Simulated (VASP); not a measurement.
# Bi2Te3 (Tellurobismuthite): molecular dynamics, part 2 of 5

Wanted: temperature and structure of Bi2Te3 (Tellurobismuthite) along a short trajectory. The start is a cell from a database of measured crystal structures.

VASP 6.6.1, plane waves and PAW; the level of theory is named at each step.

So far. Step 2 (Relax the host): The run ended after 19 ionic steps, 0.064 eV below its first step, once forces and stress met EDIFFG = -0.02. Step 2 (Relax the host): An edge changed by 4 % against the database cell. Without a dispersion term, weakly bound directions of a crystal swell by this much or more. The relaxed cell has a = 4.444, c = 31.824 Å (conventional setting).

### Step 3. Relax the host again, on a new basis

Level of this step: PBE; plane waves and PAW (Bi, Te) (VASP).

The volume changed by more than 5 %, so the plane waves of the start no longer fit; a second relaxation removes that error.

INCAR reads:

```
SYSTEM = Bi2Te3
PREC = Accurate
ENCUT = 350
EDIFF = 1E-06
NELM = 120
ISMEAR = 0
SIGMA = 0.1
LREAL = .FALSE.
ALGO = Normal
GGA = PE
NBANDS = 20
LORBIT = 11
LWAVE = .FALSE.
LCHARG = .FALSE.
KPAR = 4
LASPH = .TRUE.
IBRION = 2
NSW = 30
ISIF = 3
EDIFFG = -0.02
POTIM = 0.4
```

POSCAR reads:

```
Bi2Te3
1.0
    2.2222077307      1.2829922315     10.6079899234
   -2.2222077307      1.2829922315     10.6079899234
    0.0000000000     -2.5659844630     10.6079899234
Bi Te
2 3
Direct
    0.6023170123      0.6023170123      0.6023170123
    0.3976829877      0.3976829877      0.3976829877
    0.7852646832      0.7852646832      0.7852646832
    0.2147353168      0.2147353168      0.2147353168
    0.0000000000      0.0000000000      0.0000000000
```

KPOINTS reads:

```
Automatic mesh
0
Gamma
5 5 5
0 0 0
```

PAW data sets: Bi and Te (PBE family, release 64).

Run with:

```sh
$ mpirun -np 4 vasp_std
```

Output:

```text
[... set-up lines as in an earlier step ...]
 entering main loop
       N       E                     dE             d eps       ncg     rms          rms(c)
DAV:   1     0.104504889928E+03    0.10450E+03   -0.77996E+03   760   0.789E+02
DAV:   2    -0.970006958417E+01   -0.11420E+03   -0.11123E+03  1044   0.140E+02
DAV:   3    -0.184257446665E+02   -0.87257E+01   -0.86024E+01   892   0.426E+01
DAV:   4    -0.187094933722E+02   -0.28375E+00   -0.28332E+00  1088   0.852E+00
DAV:   5    -0.187120772735E+02   -0.25839E-02   -0.25837E-02   920   0.889E-01    0.738E+00
DAV:   6    -0.183754544309E+02    0.33662E+00   -0.82885E-01   820   0.395E+00    0.519E+00
DAV:   7    -0.183802133854E+02   -0.47590E-02   -0.26558E-01   828   0.253E+00    0.174E+00
DAV:   8    -0.183849867427E+02   -0.47734E-02   -0.36628E-02   856   0.934E-01    0.714E-01
DAV:   9    -0.183845014537E+02    0.48529E-03   -0.23642E-03   888   0.336E-01    0.361E-01
DAV:  10    -0.183847617616E+02   -0.26031E-03   -0.18161E-03   844   0.191E-01    0.920E-02
DAV:  11    -0.183847584433E+02    0.33182E-05   -0.15146E-04   844   0.640E-02    0.534E-02
DAV:  12    -0.183847644609E+02   -0.60176E-05   -0.24911E-05   944   0.261E-02    0.197E-02
DAV:  13    -0.183847664498E+02   -0.19889E-05   -0.55249E-06   792   0.118E-02    0.426E-03
DAV:  14    -0.183847671897E+02   -0.73988E-06   -0.66554E-07   424   0.461E-03
   1 F= -.18384767E+02 E0= -.18384766E+02  d E =-.183848E+02
 curvature:   0.00 expect dE= 0.000E+00 dE for cont linesearch  0.000E+00
 trial: gam= 0.00000 g(F)=  0.230E-04 g(S)=  0.208E-04 ort = 0.000E+00 (trialstep = 0.100E+01)
 search vector abs. value=  0.438E-04
 reached required accuracy - stopping structural energy minimisation
```

Wall time 2 min (4 MPI ranks of AMD EPYC 7R43, shared host); peak memory 2.6 GiB; 7.8 min of CPU time.

Parts of OUTCAR (step 3):

```text
  LATTYP: Found a trigonal (rhomboedric) cell.
 ALAT       =    10.9139235145
 COS(alpha) =     0.9170841624

The static configuration has the point symmetry D_3d.

 Found     19 irreducible k-points:

   dimension x,y,z NGX =    70 NGY =   70 NGZ =   70
   dimension x,y,z NGXF=   140 NGYF=  140 NGZF=  140

   ENCUT  =  350.0 eV  25.72 Ry    5.07 a.u.  16.65 16.65 16.65*2*pi/ulx,y,z

   NELECT =      28.0000    total number of electrons

 E-fermi :   4.9945

 k-point     1 :       0.0000    0.0000    0.0000
  band No.  band energies     occupation
    ...
     10       3.4251      2.00000
     11       3.4251      2.00000
     12       4.1175      2.00000
     13       4.1175      2.00000
     14       4.7559      1.99926
     15       5.2330      0.00074
     16       5.7880      0.00000
     17       5.7880      0.00000
     18       6.7873      0.00000
     19       6.9906      0.00000
    ...

 k-point     2 :       0.2000   -0.0000    0.0000
  band No.  band energies     occupation
    ...
     10       3.0913      2.00000
     11       3.5177      2.00000
     12       3.9480      2.00000
     13       4.0582      2.00000
     14       4.4017      2.00000
     15       5.9960      0.00000
     16       6.3279      0.00000
     17       6.4756      0.00000
     18       7.1472      0.00000
     19       7.2402      0.00000
    ...

  Total        0.0047783      0.0047783      0.0514640      0.0000000      0.0000000      0.0000000
  in kB        0.0421885      0.0421885      0.4543817      0.0000000      0.0000000      0.0000000
  external PRESSURE =       0.1795862 kB  Pullay stress =       0.0000000 kB

  energy-cutoff  :      350.00
  volume of cell :      181.47
      direct lattice vectors                 reciprocal lattice vectors
     2.222207731  1.282992231 10.607989923     0.225001467  0.129904658  0.031422855
    -2.222207731  1.282992231 10.607989923    -0.225001467  0.129904658  0.031422855
     0.000000000 -2.565984463 10.607989923     0.000000000 -0.259809315  0.031422855

 POSITION                                       TOTAL-FORCE (eV/Angst)
 -----------------------------------------------------------------------------------
      0.00000      0.00000     19.16812         0.000000      0.000000      0.017224
      0.00000      0.00000     12.65585         0.000000      0.000000     -0.017224
      0.00000      0.00000     24.99024         0.000000     -0.000000     -0.001362
      0.00000      0.00000      6.83373         0.000000     -0.000000      0.001362
      0.00000      0.00000      0.00000         0.000000     -0.000000     -0.000000
 -----------------------------------------------------------------------------------
    total drift:                                0.000000      0.000000      0.000000

  FREE ENERGIE OF THE ION-ELECTRON SYSTEM (eV)
  ---------------------------------------------------
  free  energy   TOTEN  =       -18.3847671897 eV

  energy  without entropy=      -18.3847641285  energy(sigma->0) =      -18.38476566

 total charge
# of ion       s       p       d       tot
------------------------------------------
    1        1.804   1.580   0.120   3.504
    2        1.804   1.580   0.120   3.504
    3        1.401   1.916   0.019   3.336
    4        1.401   1.916   0.019   3.336
    5        1.382   1.972   0.020   3.374
--------------------------------------------------
tot          7.793   8.963   0.299  17.056

[... 3 parts as in an earlier step ...]

[... 7 further parts left out ...]
```

CONTCAR:

```
Bi2Te3
   1.00000000000000
     2.2222077307000001    1.2829922315000000   10.6079899233999999
    -2.2222077307000001    1.2829922315000000   10.6079899233999999
     0.0000000000000000   -2.5659844629999999   10.6079899233999999
  Bi              Te
     2     3
Direct
     0.6023170122999986    0.6023170122999986    0.6023170122999986
     0.3976829877000014    0.3976829877000014    0.3976829877000014
     0.7852646831999976    0.7852646831999976    0.7852646831999976
     0.2147353168000024    0.2147353168000024    0.2147353168000024
     0.0000000000000000    0.0000000000000000    0.0000000000000000
```

Little changed from the start: no atom moved by 0.005 Å and no cell edge by 0.1 %.

This step gave:

| Property | Result |
| --- | --- |
| electronic cycles | 14 |

The start already met the threshold, so nothing moved.

### Step 4. Molecular dynamics, ensemble langevin, n steps 750

This step: molecular dynamics on a force field learned on the fly from PBE, most frames from the fitted field; plane waves and PAW (Bi, Te) (VASP 6.6.1).

System of this step: Bi2Te3 (Tellurobismuthite). The structure is trigonal, space group R-3m (No. 166). The conventional cell has a = 4.444 Å, b = 4.444 Å, c = 31.824 Å, α = 90.00°, β = 90.00°, γ = 120.00°. Nearest to Bi lie 6 Te at 3.09 to 3.28 Å. Nearest to Te lie 3 Bi at 3.09 Å. Te has 6 Bi at 3.28 Å nearest. Farther neighbours and most contacts between anions are not listed.

Few k-points, a looser threshold and, at fixed cell, a modest cutoff make many steps affordable, at some cost in the accuracy of forces and more in that of pressure. The electronic smearing is set to the highest ionic temperature of the stage, and to no less than 300 K.

INCAR reads:

```
SYSTEM = Bi2Te3
PREC = Normal
ENCUT = 220
EDIFF = 1E-04
NELM = 120
ISMEAR = -1
SIGMA = 0.0603
LREAL = Auto
ALGO = VeryFast
GGA = PE
NBANDS = 108
LWAVE = .FALSE.
LCHARG = .FALSE.
NCORE = 4
LASPH = .TRUE.
IBRION = 0
NSW = 750
POTIM = 2
TEBEG = 700
TEEND = 700
ISYM = 0
ISIF = 2
NELMIN = 4
MAXMIX = 40
NBLOCK = 1
RANDOM_SEED = 190650 0 0
NWRITE = 1
MDALGO = 3
LANGEVIN_GAMMA = 10 10
ML_LMLFF = .TRUE.
ML_MODE = train
```

POSCAR reads:

```
Bi2Te3
1.0
    2.2222077307      3.8489766945     31.8239697702
   -2.2222077307      1.2829922315     10.6079899234
    0.0000000000     -7.6979533890     31.8239697702
Bi Te
12 18
Direct
    0.3011585062      0.3011585062      0.2007723374
    0.3011585062      0.3011585062      0.5341056708
    0.3011585062      0.3011585061      0.8674390041
    0.8011585062      0.8011585061      0.2007723374
    0.8011585062      0.8011585062      0.5341056708
    0.8011585062      0.8011585062      0.8674390041
    0.1988414938      0.1988414938      0.1325609959
    0.1988414938      0.1988414938      0.4658943292
    0.1988414938      0.1988414938      0.7992276626
    0.6988414939      0.6988414939      0.1325609959
    0.6988414939      0.6988414938      0.4658943292
    0.6988414938      0.6988414938      0.7992276626
    0.3926323416      0.3926323416      0.2617548944
    0.3926323416      0.3926323416      0.5950882277
    0.3926323416      0.3926323416      0.9284215611
    0.8926323416      0.8926323416      0.2617548944
    0.8926323416      0.8926323416      0.5950882277
    0.8926323416      0.8926323416      0.9284215611
    0.1073676584      0.1073676584      0.0715784389
    0.1073676584      0.1073676584      0.4049117723
    0.1073676584      0.1073676584      0.7382451056
    0.6073676584      0.6073676584      0.0715784389
    0.6073676584      0.6073676584      0.4049117723
    0.6073676584      0.6073676584      0.7382451056
    0.0000000000      0.0000000000      0.0000000000
    0.0000000000      0.0000000000      0.3333333333
    0.0000000000      0.0000000000      0.6666666667
    0.5000000000      0.5000000000      0.0000000000
    0.5000000000      0.5000000000      0.3333333333
    0.5000000000      0.5000000000      0.6666666667
```

KPOINTS reads:

```
Automatic mesh
0
Gamma
1 1 1
0 0 0
```

Run with:

```sh
$ mpirun -np 4 vasp_gam
```

Output:

```text
[banner, memory and clock lines left out]
running    4 mpi-ranks, on    1 nodes
 distrk:  each k-point on    4 cores,    1 groups
 distr:  one band on    4 cores,    1 groups

 POSCAR found type information on POSCAR BiTe
 POSCAR found :  2 types and      30 ions
 LDA part: xc-table for (Slater+PW92), standard interpolation
 Machine learning feature enabled
 Passing communicator to machine learning
 Initializing machine learning...
 - Setting up shared memory
 - Starting setup for ML_MODE = train
 - No ML_AB file present, starting from scratch
 - Set file names and create output files
 - Determine present atom types
 - Setting up force field parameters
 - Estimating memory consumption
 - Allocating main work arrays
 - Preparing memory for new training data
 - Preparing spherical harmonics calculator
 Completed machine learning initialization
 POSCAR, INCAR and KPOINTS ok, starting setup
 FFT: planning ... GRIDC
 FFT: planning ... GRID_SOFT
 FFT: planning ... GRID
 WAVECAR not read
 entering main loop
       N       E                     dE             d eps       ncg     rms          rms(c)
RMM:   1     0.139845402342E+04    0.13985E+04   -0.30463E+04   108   0.562E+02
RMM:   2     0.502282932473E+03   -0.89617E+03   -0.91781E+03   108   0.150E+02
RMM:   3     0.134588141708E+03   -0.36769E+03   -0.41893E+03   108   0.874E+01
RMM:   4     0.213358981299E+02   -0.11325E+03   -0.15069E+03   108   0.689E+01
RMM:   5    -0.453321185592E+02   -0.66668E+02   -0.57276E+02   108   0.369E+01
RMM:   6    -0.780691620807E+02   -0.32737E+02   -0.24301E+02   108   0.271E+01
RMM:   7    -0.929625063468E+02   -0.14893E+02   -0.11680E+02   108   0.155E+01
RMM:   8    -0.100338271937E+03   -0.73758E+01   -0.57069E+01   108   0.115E+01
RMM:   9    -0.105898791246E+03   -0.55605E+01   -0.52716E+01   274   0.699E+00
RMM:  10    -0.107017912647E+03   -0.11191E+01   -0.10435E+01   284   0.241E+00
RMM:  11    -0.107834723332E+03   -0.81681E+00   -0.42302E+00   288   0.816E-01
RMM:  12    -0.108040998198E+03   -0.20627E+00   -0.14230E+00   257   0.326E-01    0.179E+01
RMM:  13    -0.105598117756E+03    0.24429E+01   -0.79191E+00   349   0.346E+00    0.112E+01
RMM:  14    -0.105546479801E+03    0.51638E-01   -0.10231E+00   248   0.137E+00    0.467E+00
RMM:  15    -0.105586206031E+03   -0.39726E-01   -0.27108E-01   230   0.825E-01    0.426E-01
RMM:  16    -0.105582911247E+03    0.32948E-02   -0.66261E-02   223   0.383E-01    0.284E-01
RMM:  17    -0.105583991831E+03   -0.10806E-02   -0.15368E-02   257   0.190E-01    0.164E-01
RMM:  18    -0.105583941936E+03    0.49894E-04   -0.23077E-03   234   0.732E-02    0.135E-01
RMM:  19    -0.105583926567E+03    0.15369E-04   -0.79115E-04   198   0.534E-02
      1 T=   704. E= -.10285432E+03 F= -.10558393E+03 E0= -.10556825E+03  EK= 0.27296E+01 SP= 0.00E+00 SK= 0.00E+00
 bond charge predicted
       N       E                     dE             d eps       ncg     rms          rms(c)
RMM:   1    -0.105600176045E+03   -0.16234E-01   -0.64302E-01   216   0.140E+00    0.638E-01
RMM:   2    -0.105603599179E+03   -0.34231E-02   -0.43343E-02   216   0.394E-01    0.795E-02
RMM:   3    -0.105604354780E+03   -0.75560E-03   -0.83302E-03   229   0.173E-01    0.206E-01
RMM:   4    -0.105604486135E+03   -0.13135E-03   -0.21704E-03   246   0.816E-02    0.217E-01
RMM:   5    -0.105604469439E+03    0.16696E-04   -0.21489E-04   142   0.306E-02
      2 T=   697. E= -.10290028E+03 F= -.10560447E+03 E0= -.10558870E+03  EK= 0.27042E+01 SP= 0.00E+00 SK= 0.00E+00
[... from here on, the cycles between the ionic steps are left out ...]
     13 T=   666. E= -.10293433E+03 F= -.10551565E+03 E0= -.10549917E+03  EK= 0.25813E+01 SP= 0.00E+00 SK= 0.00E+00
     25 T=   612. E= -.10283162E+03 F= -.10520565E+03 E0= -.10520565E+03  EK= 0.23740E+01 SP= 0.00E+00 SK= 0.00E+00
     37 T=   906. E= -.10289656E+03 F= -.10641118E+03 E0= -.10641118E+03  EK= 0.35146E+01 SP= 0.00E+00 SK= 0.00E+00
     49 T=   784. E= -.10102591E+03 F= -.10406782E+03 E0= -.10406782E+03  EK= 0.30419E+01 SP= 0.00E+00 SK= 0.00E+00
     61 T=   730. E= -.10089609E+03 F= -.10372679E+03 E0= -.10372679E+03  EK= 0.28307E+01 SP= 0.00E+00 SK= 0.00E+00
     73 T=   593. E= -.10162703E+03 F= -.10392649E+03 E0= -.10392649E+03  EK= 0.22995E+01 SP= 0.00E+00 SK= 0.00E+00
     85 T=   646. E= -.10179903E+03 F= -.10430305E+03 E0= -.10430305E+03  EK= 0.25040E+01 SP= 0.00E+00 SK= 0.00E+00
     97 T=   587. E= -.10200932E+03 F= -.10428649E+03 E0= -.10428649E+03  EK= 0.22772E+01 SP= 0.00E+00 SK= 0.00E+00
    109 T=   669. E= -.10121407E+03 F= -.10380685E+03 E0= -.10380685E+03  EK= 0.25928E+01 SP= 0.00E+00 SK= 0.00E+00
    121 T=   821. E= -.10048096E+03 F= -.10366340E+03 E0= -.10366340E+03  EK= 0.31824E+01 SP= 0.00E+00 SK= 0.00E+00
    133 T=   800. E= -.10075310E+03 F= -.10385568E+03 E0= -.10385568E+03  EK= 0.31026E+01 SP= 0.00E+00 SK= 0.00E+00
    145 T=   735. E= -.10129871E+03 F= -.10414777E+03 E0= -.10414777E+03  EK= 0.28491E+01 SP= 0.00E+00 SK= 0.00E+00
    157 T=   843. E= -.10119941E+03 F= -.10446746E+03 E0= -.10446746E+03  EK= 0.32681E+01 SP= 0.00E+00 SK= 0.00E+00
    169 T=   777. E= -.10170733E+03 F= -.10472088E+03 E0= -.10472088E+03  EK= 0.30135E+01 SP= 0.00E+00 SK= 0.00E+00
    181 T=   827. E= -.10140268E+03 F= -.10460880E+03 E0= -.10460880E+03  EK= 0.32061E+01 SP= 0.00E+00 SK= 0.00E+00
    193 T=   599. E= -.10192074E+03 F= -.10424420E+03 E0= -.10424420E+03  EK= 0.23235E+01 SP= 0.00E+00 SK= 0.00E+00
    205 T=   595. E= -.10176012E+03 F= -.10406755E+03 E0= -.10406755E+03  EK= 0.23074E+01 SP= 0.00E+00 SK= 0.00E+00
    217 T=   707. E= -.10098071E+03 F= -.10372326E+03 E0= -.10372326E+03  EK= 0.27425E+01 SP= 0.00E+00 SK= 0.00E+00
    229 T=   673. E= -.10142690E+03 F= -.10403716E+03 E0= -.10403716E+03  EK= 0.26103E+01 SP= 0.00E+00 SK= 0.00E+00
    241 T=   624. E= -.10151316E+03 F= -.10393469E+03 E0= -.10393469E+03  EK= 0.24215E+01 SP= 0.00E+00 SK= 0.00E+00
    253 T=   809. E= -.10078305E+03 F= -.10392159E+03 E0= -.10392159E+03  EK= 0.31385E+01 SP= 0.00E+00 SK= 0.00E+00
    265 T=   754. E= -.10079055E+03 F= -.10371579E+03 E0= -.10371579E+03  EK= 0.29252E+01 SP= 0.00E+00 SK= 0.00E+00
    277 T=   803. E= -.10037070E+03 F= -.10348363E+03 E0= -.10348363E+03  EK= 0.31129E+01 SP= 0.00E+00 SK= 0.00E+00
    289 T=   774. E= -.10054802E+03 F= -.10354904E+03 E0= -.10354904E+03  EK= 0.30010E+01 SP= 0.00E+00 SK= 0.00E+00
    301 T=   747. E= -.10086130E+03 F= -.10375715E+03 E0= -.10375715E+03  EK= 0.28959E+01 SP= 0.00E+00 SK= 0.00E+00
    313 T=   747. E= -.10086577E+03 F= -.10376245E+03 E0= -.10376245E+03  EK= 0.28967E+01 SP= 0.00E+00 SK= 0.00E+00
    325 T=   661. E= -.10121813E+03 F= -.10377948E+03 E0= -.10377948E+03  EK= 0.25614E+01 SP= 0.00E+00 SK= 0.00E+00
    337 T=   755. E= -.10098392E+03 F= -.10391298E+03 E0= -.10391298E+03  EK= 0.29291E+01 SP= 0.00E+00 SK= 0.00E+00
    349 T=   674. E= -.10122684E+03 F= -.10384093E+03 E0= -.10384093E+03  EK= 0.26141E+01 SP= 0.00E+00 SK= 0.00E+00
    361 T=   670. E= -.10110699E+03 F= -.10370344E+03 E0= -.10370344E+03  EK= 0.25964E+01 SP= 0.00E+00 SK= 0.00E+00
    373 T=   632. E= -.10112931E+03 F= -.10358084E+03 E0= -.10358084E+03  EK= 0.24515E+01 SP= 0.00E+00 SK= 0.00E+00
    385 T=   835. E= -.10050595E+03 F= -.10374314E+03 E0= -.10374314E+03  EK= 0.32372E+01 SP= 0.00E+00 SK= 0.00E+00
    397 T=   783. E= -.10083169E+03 F= -.10386931E+03 E0= -.10386931E+03  EK= 0.30376E+01 SP= 0.00E+00 SK= 0.00E+00
    409 T=   690. E= -.10123493E+03 F= -.10391131E+03 E0= -.10391131E+03  EK= 0.26764E+01 SP= 0.00E+00 SK= 0.00E+00
    421 T=   711. E= -.10106852E+03 F= -.10382501E+03 E0= -.10382501E+03  EK= 0.27565E+01 SP= 0.00E+00 SK= 0.00E+00
    433 T=   797. E= -.10076309E+03 F= -.10385512E+03 E0= -.10385512E+03  EK= 0.30920E+01 SP= 0.00E+00 SK= 0.00E+00
    445 T=   610. E= -.10176650E+03 F= -.10413125E+03 E0= -.10413125E+03  EK= 0.23648E+01 SP= 0.00E+00 SK= 0.00E+00
    457 T=   642. E= -.10185951E+03 F= -.10434716E+03 E0= -.10434716E+03  EK= 0.24876E+01 SP= 0.00E+00 SK= 0.00E+00
    469 T=   551. E= -.10219669E+03 F= -.10433307E+03 E0= -.10433307E+03  EK= 0.21364E+01 SP= 0.00E+00 SK= 0.00E+00
    481 T=   538. E= -.10224705E+03 F= -.10433385E+03 E0= -.10433385E+03  EK= 0.20868E+01 SP= 0.00E+00 SK= 0.00E+00
    493 T=   663. E= -.99326419E+02 F= -.10189785E+03 E0= -.10189785E+03  EK= 0.25714E+01 SP= 0.00E+00 SK= 0.00E+00
    505 T=   721. E= -.99463199E+02 F= -.10225989E+03 E0= -.10225989E+03  EK= 0.27967E+01 SP= 0.00E+00 SK= 0.00E+00
    517 T=   806. E= -.99750457E+02 F= -.10287730E+03 E0= -.10287730E+03  EK= 0.31268E+01 SP= 0.00E+00 SK= 0.00E+00
    529 T=   926. E= -.99760733E+02 F= -.10335327E+03 E0= -.10335327E+03  EK= 0.35925E+01 SP= 0.00E+00 SK= 0.00E+00
    541 T=   887. E= -.99989070E+02 F= -.10342808E+03 E0= -.10342808E+03  EK= 0.34390E+01 SP= 0.00E+00 SK= 0.00E+00
    554 T=   675. E= -.10073492E+03 F= -.10335116E+03 E0= -.10335116E+03  EK= 0.26162E+01 SP= 0.00E+00 SK= 0.00E+00
    566 T=   647. E= -.10093289E+03 F= -.10344066E+03 E0= -.10344066E+03  EK= 0.25078E+01 SP= 0.00E+00 SK= 0.00E+00
    578 T=   833. E= -.10058949E+03 F= -.10381855E+03 E0= -.10381855E+03  EK= 0.32291E+01 SP= 0.00E+00 SK= 0.00E+00
    590 T=   855. E= -.10074542E+03 F= -.10406071E+03 E0= -.10406071E+03  EK= 0.33153E+01 SP= 0.00E+00 SK= 0.00E+00
    602 T=   778. E= -.10088288E+03 F= -.10389865E+03 E0= -.10389865E+03  EK= 0.30158E+01 SP= 0.00E+00 SK= 0.00E+00
    614 T=   483. E= -.10156084E+03 F= -.10343224E+03 E0= -.10343224E+03  EK= 0.18714E+01 SP= 0.00E+00 SK= 0.00E+00
    626 T=   656. E= -.10078636E+03 F= -.10332875E+03 E0= -.10332875E+03  EK= 0.25424E+01 SP= 0.00E+00 SK= 0.00E+00
    638 T=   731. E= -.10059143E+03 F= -.10342694E+03 E0= -.10342694E+03  EK= 0.28355E+01 SP= 0.00E+00 SK= 0.00E+00
    650 T=   746. E= -.10046997E+03 F= -.10336285E+03 E0= -.10336285E+03  EK= 0.28929E+01 SP= 0.00E+00 SK= 0.00E+00
    662 T=   707. E= -.10057053E+03 F= -.10331128E+03 E0= -.10331128E+03  EK= 0.27408E+01 SP= 0.00E+00 SK= 0.00E+00
    674 T=   837. E= -.10026098E+03 F= -.10350862E+03 E0= -.10350862E+03  EK= 0.32476E+01 SP= 0.00E+00 SK= 0.00E+00
    686 T=   779. E= -.10068748E+03 F= -.10370878E+03 E0= -.10370878E+03  EK= 0.30213E+01 SP= 0.00E+00 SK= 0.00E+00
    698 T=   681. E= -.10091774E+03 F= -.10356047E+03 E0= -.10356047E+03  EK= 0.26427E+01 SP= 0.00E+00 SK= 0.00E+00
    710 T=   638. E= -.10116063E+03 F= -.10363415E+03 E0= -.10363415E+03  EK= 0.24735E+01 SP= 0.00E+00 SK= 0.00E+00
    722 T=   741. E= -.10113880E+03 F= -.10401278E+03 E0= -.10401278E+03  EK= 0.28740E+01 SP= 0.00E+00 SK= 0.00E+00
    734 T=   642. E= -.10167478E+03 F= -.10416525E+03 E0= -.10416525E+03  EK= 0.24905E+01 SP= 0.00E+00 SK= 0.00E+00
    746 T=   551. E= -.10202308E+03 F= -.10415829E+03 E0= -.10415829E+03  EK= 0.21352E+01 SP= 0.00E+00 SK= 0.00E+00
    749 T=   522. E= -.10209832E+03 F= -.10412190E+03 E0= -.10412190E+03  EK= 0.20236E+01 SP= 0.00E+00 SK= 0.00E+00
    750 T=   513. E= -.10212026E+03 F= -.10410953E+03 E0= -.10410953E+03  EK= 0.19893E+01 SP= 0.00E+00 SK= 0.00E+00
```

Elapsed: 20 min, on 4 MPI ranks; peak memory 4.4 GiB; 77 min of CPU time.

(Part 2 of 5 ends here.)

[Lines on the potential files, build, host, timing and source positions are cut from VASP's logs without a mark.]

[Logs are printed without paths, hosts, clocks, repeated set-up lines and the standing remarks that a program may print on its own settings, such as how far it seeks lower states.]

[Hosts, paths, dates, database ids (printed as entryN), source tags and the programs' standing remarks are cut or masked in the printed files.]

[Runs that stopped without an error message from VASP are left out.]
